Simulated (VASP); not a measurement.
# Si (I4/mmm) in VASP: further runs

One crystal, Si, is run at these levels: PBEsol, LDA; tasks: single point.

Everything below comes from runs of VASP 6.6.1. Logs are shortened: lines on timing, memory, paths and dates and some standing lists are left out, and cuts for length are marked.

**1. The crystal as given**

Symmetry: I4/mmm, No. 139, tetragonal system. Conventional cell: a = 3.210 Å, b = 3.210 Å, c = 2.605 Å, α = 90.00°, β = 90.00°, γ = 90.00°. Around Si (site symmetry 4/mmm) lie 10 Si at 2.60 to 2.62 Å.

This isn't the form of Si at room conditions, which is diamond.

**2. Single point, PBEsol**

Input file INCAR:

```
PREC = Accurate ; ENCUT = 520
EDIFF = 1E-6 ; ISMEAR = -1
SIGMA = 0.05 ; LREAL = False
LASPH = True ; NELM = 80
ALGO = Normal ; ISIF = 2
LWAVE = False ; LCHARG = True
GGA = PS ; LELF = True
LVHAR = True ; NBANDS = 8
```

Input file KPOINTS:

```
regular mesh
0
Gamma
  13 13 13
```

Input file POSCAR:

```
Si
1.0
   -1.6049268977      1.6049268977      1.3024853673
    1.6049268977     -1.6049268977      1.3024853673
    1.6049268977      1.6049268977     -1.3024853673
Si
1
Direct
    0.0000000000      0.0000000000      0.0000000000
```

Potentials or basis: VASP PAW PBE potentials, release 64 (Si).

The run is started by

```sh
cat potpaw_PBE.64/Si/POTCAR > POTCAR
mpirun -np 1 vasp_std > vasp.out
```

OUTCAR:

```text
PREC = Accurate
   ENCUT = 520
   EDIFF = 1E-6
   ISMEAR = -1
   LREAL = False
   LASPH = True
   NELM = 80
   ISIF = 2
   GGA = PS

 ion  position               nearest neighbor table
   1  0.000  0.000  0.000-

  LATTYP: Found a body centered tetragonal cell.
 ALAT       =     3.2098537954
 C/A-ratio  =     0.8115543263

  Lattice vectors:

 A1 = (  -1.6049268977,   1.6049268977,   1.3024853673)
 A2 = (   1.6049268977,  -1.6049268977,   1.3024853673)
 A3 = (   1.6049268977,   1.6049268977,  -1.3024853673)

Analysis of symmetry for initial positions (statically):
=====================================================================
 Subroutine PRICEL returns:
 Original cell was already a primitive cell.

 Routine SETGRP: Setting up the symmetry group for a
 body centered tetragonal supercell.

 Subroutine GETGRP returns: Found 16 space group operations
 (whereof 16 operations were pure point group operations)
 out of a pool of 16 trial point group operations.

The static configuration has the point symmetry D_4h.

Analysis of symmetry for dynamics (positions and initial velocities):
=====================================================================
 Subroutine PRICEL returns:
 Original cell was already a primitive cell.

 Routine SETGRP: Setting up the symmetry group for a
 body centered tetragonal supercell.

 Subroutine GETGRP returns: Found 16 space group operations
 (whereof 16 operations were pure point group operations)
 out of a pool of 16 trial point group operations.

The dynamic configuration has the point symmetry D_4h.

 Subroutine INISYM returns: Found 16 space group operations
 (whereof 16 operations are pure point group operations),
 and found     1 'primitive' translations

----------------------------------------------------------------------------------------

                                     Primitive cell

  volume of cell :      13.4197

  direct lattice vectors                    reciprocal lattice vectors
    -1.604926898  1.604926898  1.302485367     0.000000000  0.311540669  0.383881472
     1.604926898 -1.604926898  1.302485367     0.311540669  0.000000000  0.383881472
     1.604926898  1.604926898 -1.302485367     0.311540669  0.311540669  0.000000000

  length of vectors
     2.616877686  2.616877686  2.616877686     0.494391114  0.494391114  0.440585040

  position of ions in fractional coordinates (direct lattice)
     0.000000000  0.000000000  0.000000000

  ion indices of the primitive-cell ions
   primitive index   ion index
                 1           1

----------------------------------------------------------------------------------------

 KPOINTS: regular mesh

Automatic generation of k-mesh.
 Grid dimensions read from file:
 generate k-points for:   13   13   13

 Generating k-lattice:

  Cartesian coordinates                     Fractional coordinates (reciprocal lattice)
     0.000000000  0.023964667  0.029529344     0.076923077 -0.000000000  0.000000000
     0.023964667  0.000000000  0.029529344    -0.000000000  0.076923077  0.000000000
     0.023964667  0.023964667  0.000000000     0.000000000  0.000000000  0.076923077

  Length of vectors
     0.038030086  0.038030086  0.033891157

  Shift w.r.t. Gamma in fractional coordinates (k-lattice)
     0.000000000  0.000000000  0.000000000

 Subroutine IBZKPT returns following result:
 ===========================================

 Found    196 irreducible k-points:

 Following reciprocal coordinates:
            Coordinates               Weight
  0.000000  0.000000  0.000000      1.000000
  0.076923  0.000000  0.000000      8.000000
  0.153846  0.000000  0.000000      8.000000
  0.230769  0.000000  0.000000      8.000000
  0.307692  0.000000  0.000000      8.000000
  0.384615 -0.000000  0.000000      8.000000
[... 16 lines left out ...]
  0.384615  0.153846  0.000000     16.000000
  0.461538  0.153846  0.000000     16.000000
 [... further k-points ...]
   k-points           NKPTS =    196   k-points in BZ     NKDIM =    196   number of bands    NBANDS=      8
   number of dos      NEDOS =    301   number of ions     NIONS =      1
   total plane-waves  NPLWV =   8000
   dimension x,y,z NGX =    20 NGY =   20 NGZ =   20
   dimension x,y,z NGXF=    40 NGYF=   40 NGZF=   40
   ions per type =               1
   NGX,Y,Z   is equivalent  to a cutoff of  12.71, 12.71, 12.71 a.u.
   NGXF,Y,Z  is equivalent  to a cutoff of  25.41, 25.41, 25.41 a.u.
 SYSTEM =  unknown system
   PREC   = accura    normal or accurate (medium, high low for compatibility)
   ISTART =      0    job   : 0-new  1-cont  2-samecut
   ICHARG =      2    charge: 1-file 2-atom 10-const
   ISPIN  =      1    spin polarized calculation?
   LNONCOLLINEAR =      F non collinear calculations
   LSORBIT =      F    spin-orbit coupling
   LASPH  =      T    aspherical Exc in radial PAW
   ENCUT  =  520.0 eV  38.22 Ry    6.18 a.u.   4.87  4.87  4.87*2*pi/ulx,y,z
   NELM   =     80;   NELMIN=  2; NELMDL= -5     # of ELM steps
   EDIFF  = 0.1E-05   stopping-criterion for ELM
   LREAL  =      F    real-space projection
[... 7 lines left out ...]
   TEBEG  =    0.0;   TEEND  =   0.0 temperature during run
   PSTRESS=    0.0 pullay stress
   NELECT =       4.0000    total number of electrons
   NUPDOWN=      -1.0000    fix difference up-down
   EMIN   =  10.00;   EMAX   =-10.00  energy-range for DOS
   EFERMI =   0.00;   METHOD = LEGACY
   ISMEAR =    -1;   SIGMA  =   0.05  broadening in eV -4-tet -1-fermi 0-gaus
   EFERMI_NEDOS =   21; number of points for ismear=-14 and -15
   IALGO  =     38    algorithm
   IMIX   =      4    mixing-type and parameters
     AMIX     =   0.40;   BMIX     =  1.00
     AMIX_MAG =   1.60;   BMIX_MAG =  1.00
  volume/ion in A,a.u.               =      13.42        90.56
  Fermi-wavevector in a.u.,A,eV,Ry     =   1.093571  2.066550 16.271178  1.195898
  Thomas-Fermi vector in A             =   2.229859
   LORBIT       =      0    0 simple, 1 ext, 2 COOP (PROOUT), +10 PAW based schemes
   GGA     = PS    functional components
   LHFCALC =     F    Hartree Fock is set to
   AEXX    =    0.0000 exact exchange contribution
   IVDW    =     0    specifies the selected vdW correction
   LEPSILON=     F    determine dielectric tensor
   LRPA    =     F    only Hartree local field effects (RPA)
 non-spin polarized calculation
  energy-cutoff  :      520.00
  volume of cell :       13.42
 maximum number of plane-waves:       371
   NGX =  9   NGY =  9   NGZ =  9

 number of electron       4.0000000 magnetization

 Free energy of the ion-electron system (eV)
  ---------------------------------------------------
  ext. energy  EPLUGINS =         0.00000000
  ---------------------------------------------------
  free energy    TOTEN  =        -5.37108630 eV

  energy without entropy =       -5.36625254  energy(sigma->0) =       -5.36866942

 E-fermi :  11.0650     XC(G=0): -11.5410

 val. band max:       11.0344731681   @ k =   0.4615   0.1538   0.0769
 cond. band min:      11.0703848041   @ k =  -0.1538   0.3846   0.1538
 fundamental gap:      0.0359116360
 Fermi energy:        11.0650467318

 k-point     1 :       0.0000    0.0000    0.0000
  band No.  band energies     occupation
      1      -4.0434      2.00000
      2      20.7724      0.00000
      3      21.6778      0.00000
      4      21.6778      0.00000
      5      24.2743      0.00000
      6      25.6819      0.00000
      7      26.6154      0.00000
      8      26.6154      0.00000

 k-point     2 :       0.0769    0.0000    0.0000
  band No.  band energies     occupation
      1      -3.8332      2.00000
      2      19.4728      0.00000
      3      21.0585      0.00000
      4      22.9458      0.00000
      5      23.0469      0.00000
      6      25.7205      0.00000
      7      25.8549      0.00000
      8      26.5838      0.00000

 k-point     3 :       0.1538    0.0000    0.0000
  band No.  band energies     occupation
      1      -3.2039      2.00000
      2      18.1300      0.00000
      3      19.5710      0.00000
      4      20.0204      0.00000
      5      22.6758      0.00000
      6      25.0631      0.00000
      7      26.4880      0.00000
      8      28.0979      0.00000

 k-point     4 :       0.2308    0.0000    0.0000
  band No.  band energies     occupation
      1      -2.1595      2.00000
      2      15.8711      0.00000
      3      17.1275      0.00000
      4      19.1168      0.00000
      5      20.9362      0.00000
      6      23.6469      0.00000
      7      28.8538      0.00000
      8      29.1168      0.00000

 k-point     5 :       0.3077    0.0000    0.0000
  band No.  band energies     occupation
      1      -0.7067      2.00000
      2      12.3017      0.00000
      3      16.4800      0.00000
      4      18.4697      0.00000
      5      19.3767      0.00000
      6      22.3206      0.00000
      7      29.0539      0.00000
      8      32.1816      0.00000

 k-point     6 :       0.3846   -0.0000    0.0000
  band No.  band energies     occupation
      1       1.1442      2.00000
      2       9.0038      2.00000
      3      16.1706      0.00000
      4      18.0854      0.00000
      5      18.1863      0.00000
      6      21.3186      0.00000
      7      29.5791      0.00000
      8      34.5544      0.00000

 k-point     7 :       0.4615   -0.0000    0.0000
  band No.  band energies     occupation
      1       3.3689      2.00000
      2       6.0478      2.00000
      3      16.1191      0.00000
      4      17.4826      0.00000
      5      17.9210      0.00000
      6      20.7734      0.00000
      7      30.1917      0.00000
      8      33.3150      0.00000

 k-point     8 :       0.0769    0.0769    0.0000
  band No.  band energies     occupation
      1      -3.3698      2.00000
      2      18.6632      0.00000
      3      20.6703      0.00000
      4      20.9901      0.00000
      5      22.8133      0.00000
      6      23.7034      0.00000
      7      25.8283      0.00000
      8      27.9192      0.00000

 k-point     9 :       0.1538    0.0769   -0.0000
  band No.  band energies     occupation
      1      -2.4897      2.00000
      2      17.3570      0.00000
      3      17.6147      0.00000
      4      19.1820      0.00000
      5      21.9649      0.00000
      6      23.8330      0.00000
      7      26.6597      0.00000
      8      27.1297      0.00000

 k-point    10 :       0.2308    0.0769    0.0000
  band No.  band energies     occupation
      1      -1.1985      2.00000
      2      13.7802      0.00000
      3      16.8473      0.00000
      4      17.5285      0.00000
      5      21.0559      0.00000
      6      22.9260      0.00000
      7      27.0292      0.00000
      8      29.2637      0.00000
[... 78 lines left out ...]
 k-point    18 :      -0.1538    0.0769    0.0000
  band No.  band energies     occupation
      1      -3.5009      2.00000
      2      16.7686      0.00000
      3      20.8776      0.00000
      4      21.8138      0.00000
      5      24.0305      0.00000
      6      25.2046      0.00000
      7      26.8155      0.00000
      8      28.1502      0.00000

 k-point    19 :      -0.0769    0.0769    0.0000
  band No.  band energies     occupation
      1      -3.8770      2.00000
      2      18.2574      0.00000
      3      21.7813      0.00000
      4      22.8151      0.00000
      5      24.4935      0.00000
      6      25.1250      0.00000
      7      26.2240      0.00000
      8      28.0707      0.00000

 k-point    20 :       0.1538    0.1538   -0.0000
  band No.  band energies     occupation
      1      -1.3628      2.00000
      2      15.1331      0.00000
      3      16.0282      0.00000
      4      16.8268      0.00000
      5      22.5850      0.00000
      6      24.0685      0.00000
      7      26.0197      0.00000
      8      27.0696      0.00000

 k-point    21 :       0.2308    0.1538    0.0000
  band No.  band energies     occupation
      1       0.1695      2.00000
      2      12.0049      0.00000
      3      14.1152      0.00000
      4      16.3216      0.00000
      5      22.0055      0.00000
      6      23.9244      0.00000
      7      26.1745      0.00000
      8      29.2450      0.00000

 k-point    22 :       0.3077    0.1538   -0.0000
  band No.  band energies     occupation
      1       2.0956      2.00000
      2       8.8349      2.00000
      3      12.8703      0.00000
      4      16.1588      0.00000
      5      21.2129      0.00000
      6      23.9050      0.00000
      7      26.6839      0.00000
      8      32.4070      0.00000

 k-point    23 :       0.3846    0.1538    0.0000
  band No.  band energies     occupation
      1       4.3698      2.00000
      2       5.9968      2.00000
      3      12.0345      0.00000
      4      16.3468      0.00000
      5      20.5765      0.00000
      6      24.2662      0.00000
      7      27.5603      0.00000
      8      35.4889      0.00000

 k-point    24 :       0.4615    0.1538    0.0000
  band No.  band energies     occupation
      1       3.3871      2.00000
      2       7.1335      2.00000
      3      11.5932      0.00005
      4      16.8740      0.00000
      5      20.2685      0.00000
      6      24.9385      0.00000
      7      28.7770      0.00000
      8      35.2293      0.00000

 [... further k-points ...]

------------------------ aborting loop because EDIFF is reached ----------------------------------------

  FORCE on cell =-STRESS in cart. coord.  units (eV):
  Direction    XX          YY          ZZ          XY          YZ          ZX
  --------------------------------------------------------------------------------------
  -------------------------------------------------------------------------------------
  Total        0.5407943      0.5407943      0.3409295      0.0000000      0.0000000      0.0000000
  in kB       64.5653265     64.5653265     40.7035049      0.0000000      0.0000000      0.0000000
  external PRESSURE =      56.6113860 kB  Pullay stress =       0.0000000 kB

 VOLUME and BASIS-vectors are now :
 -----------------------------------------------------------------------------
  energy-cutoff  :      520.00
  volume of cell :       13.42
      direct lattice vectors                 reciprocal lattice vectors
    -1.604926898  1.604926898  1.302485367     0.000000000  0.311540669  0.383881472
     1.604926898 -1.604926898  1.302485367     0.311540669  0.000000000  0.383881472
     1.604926898  1.604926898 -1.302485367     0.311540669  0.311540669  0.000000000

 POSITION                                       TOTAL-FORCE (eV/Angst)
 -----------------------------------------------------------------------------------
      0.00000      0.00000      0.00000        -0.000000     -0.000000      0.000000
 -----------------------------------------------------------------------------------
    total drift:                                0.000000     -0.000000      0.000000

  FREE ENERGIE OF THE ION-ELECTRON SYSTEM (eV)
  ---------------------------------------------------
  free  energy   TOTEN  =        -5.3710862982 eV

  energy  without entropy=       -5.3662525446  energy(sigma->0) =       -5.36866942
```

It took 29 s on 1 thread of AMD EPYC 7R43 (Zen 3), shared host; peak memory 0.09 GiB.

What came out:

* Free energy: -5.3711 eV
* Pressure: 5.7 GPa
* Band gap on the k mesh: none (metal or under the smearing width)

Caveat: the PAW data sets were made with another functional, which shifts forces and pressure a little.

**3. Single point, LDA**

This run uses another cell than the first one, of 13.70 Å³/atom, 1.021 times its volume.

Input file INCAR:

```
SYSTEM = Si
ALGO     = Normal         ! electronic algorithm
EDIFF    = 1E-6           ! SCF threshold, eV
ENCUT    = 520            ! plane-wave cutoff, eV
GGA      = CA             ! functional
ISIF     = 2              ! what is computed and relaxed
ISMEAR   = -1             ! smearing method
LASPH    = .TRUE.         ! aspherical terms in the spheres
LCHARG   = .TRUE.         ! write CHGCAR
LELF     = .TRUE.         ! ELF
LREAL    = .FALSE.        ! projectors in reciprocal space
LVHAR    = .TRUE.       
LWAVE    = .FALSE.        ! write WAVECAR
NBANDS   = 8              ! bands
NELM     = 80             ! most SCF steps
PREC     = Accurate       ! precision mode
SIGMA    = 0.05           ! smearing width, eV
```

Input file KPOINTS:

```
k-points
0
G
  13 13 13
  0 0 0
```

Input file POSCAR:

```
Si
1.0
   -1.6159957088      1.6159957088      1.3114683088
    1.6159957088     -1.6159957088      1.3114683088
    1.6159957088      1.6159957088     -1.3114683088
Si
1
Direct
    0.0000000000      0.0000000000      0.0000000000
```

Potentials or basis: VASP PAW LDA potentials, release 64 (Si).

The run is started by

```sh
cat potpaw_LDA.64/Si/POTCAR > POTCAR
mpirun -np 1 vasp_std > vasp.out
```

Run time: 22 s. Hardware: 1 thread of AMD EPYC 7R43 (Zen 3), shared host; peak memory 0.09 GiB.

It converged, with:

| Quantity | Value |
| --- | --- |
| Free energy | -5.5531 eV |
| Pressure | 1.9 GPa |
| Band gap on the k mesh | none (metal or under the smearing width) |

Stress tensor (GPa, compression positive):
```
 2.96  0.00  0.00
 0.00  2.96  0.00
 0.00  0.00 -0.22
```

Levels at points of the mesh, in eV from the Fermi level:
| k point | band 1 | band 2 | band 3 | band 4 | band 5 | band 6 | band 7 |
| --- | --- | --- | --- | --- | --- | --- | --- |
| (0.00, 0.00, 0.00) | -14.86 | 9.65 | 10.26 | 10.26 | 13.09 | 14.03 | 15.34 |

**4. Single point, PBEsol**

This run uses another cell than the first one, of 13.70 Å³/atom, 1.021 times its volume.

Input file INCAR:

```
ALGO = Normal ; EDIFF = 1E-6
ENCUT = 520 ; GGA = PS
ISIF = 2 ; ISMEAR = -1
LASPH = True ; LCHARG = False
LREAL = False ; LWAVE = False
NBANDS = 8 ; NELM = 80
PREC = Accurate ; SIGMA = 0.05
```

Input file KPOINTS:

```
k-points
0
Gamma
  13 13 13
```

POSCAR is that of step 3.

Potentials or basis: VASP PAW PBE potentials, release 64 (Si).

The run is started by

```sh
cat potpaw_PBE.64/Si/POTCAR > POTCAR
mpirun -np 1 vasp_std > vasp.out
```

Wall time 18 s (1 thread of AMD EPYC 7R43 (Zen 3), shared host); peak memory 0.09 GiB.

Results (log left out):

```
Free energy            : -5.3789 eV
Pressure               : 3.3 GPa
Band gap on the k mesh : none (metal or under the smearing width)
```

Stress tensor (GPa, compression positive):
```
4.18 0.00 0.00
0.00 4.18 0.00
0.00 0.00 1.48
```

Levels at points of the mesh, in eV from the Fermi level:
```csv
k point,band 1,band 2,band 3,band 4,band 5
"(0.00, 0.00, 0.00)",-14.91,9.66,10.39,10.39,13.11
```

Caveat: the PAW data sets were made with another functional, which shifts forces and pressure a little.

**5. Single point, LDA**

This run uses another cell than the first one, of 13.98 Å³/atom, 1.042 times its volume.

Input file INCAR:

```
SYSTEM = Si
ALGO = Normal ; EDIFF = 1E-7
ENCUT = 520 ; GGA = CA
ISIF = 2 ; ISMEAR = -1
LASPH = .TRUE. ; LCHARG = .FALSE.
LREAL = .FALSE. ; LWAVE = .FALSE.
NBANDS = 8 ; NELM = 80
PREC = Accurate ; SIGMA = 0.05
```

Input file KPOINTS:

```
k-points
0
G
  13 13 13
  0 0 0
```

Input file POSCAR:

```
Si
1.0
   -1.6269149300      1.6269149300      1.3203298500
    1.6269149300     -1.6269149300      1.3203298500
    1.6269149300      1.6269149300     -1.3203298500
Si
1
Direct
    0.0000000000      0.0000000000      0.0000000000
```

Potentials or basis: VASP PAW LDA potentials, release 64 (Si).

The run is started by

```sh
cat potpaw_LDA.64/Si/POTCAR > POTCAR
mpirun -np 1 vasp_std > vasp.out
```

Run time: 21 s. Hardware: 1 thread of AMD EPYC 7R43 (Zen 3), shared host; peak memory 0.09 GiB.

The run converged. Its results:

```
Free energy            : -5.5546 eV
Pressure               : -0.2 GPa
Band gap on the k mesh : none (metal or under the smearing width)
```

Stress tensor (GPa, compression positive):
```
 0.85  0.00  0.00
 0.00  0.85  0.00
 0.00  0.00 -2.26
```

Levels at points of the mesh, in eV from the Fermi level:
```tsv
k point	band 1	band 2	band 3	band 4	band 5	band 6
(0.00, 0.00, 0.00)	-14.67	9.61	10.05	10.05	13.00	13.70
```

**6. Summary**

```csv
level,potentials or basis,cell,gap on the mesh (eV),pressure (GPa)
PBEsol,"VASP PAW PBE potentials, release 64 (Si)","I4/mmm, 13.42 Å³/atom",none,5.7
LDA,"VASP PAW LDA potentials, release 64 (Si)","I4/mmm, 13.7 Å³/atom",none,1.9
PBEsol,"VASP PAW PBE potentials, release 64 (Si)","I4/mmm, 13.7 Å³/atom",none,3.3
LDA,"VASP PAW LDA potentials, release 64 (Si)","I4/mmm, 13.98 Å³/atom",none,-0.2
```

Alike in all rows: task single point; no spin polarisation; k mesh 13 × 13 × 13; cutoff (eV) 520; smearing fermi-dirac 0.05 eV.

Caveats: the PAW data sets were made with another functional, which shifts forces and pressure a little (some runs).

Absolute energies hang on the potentials; compare differences alone.
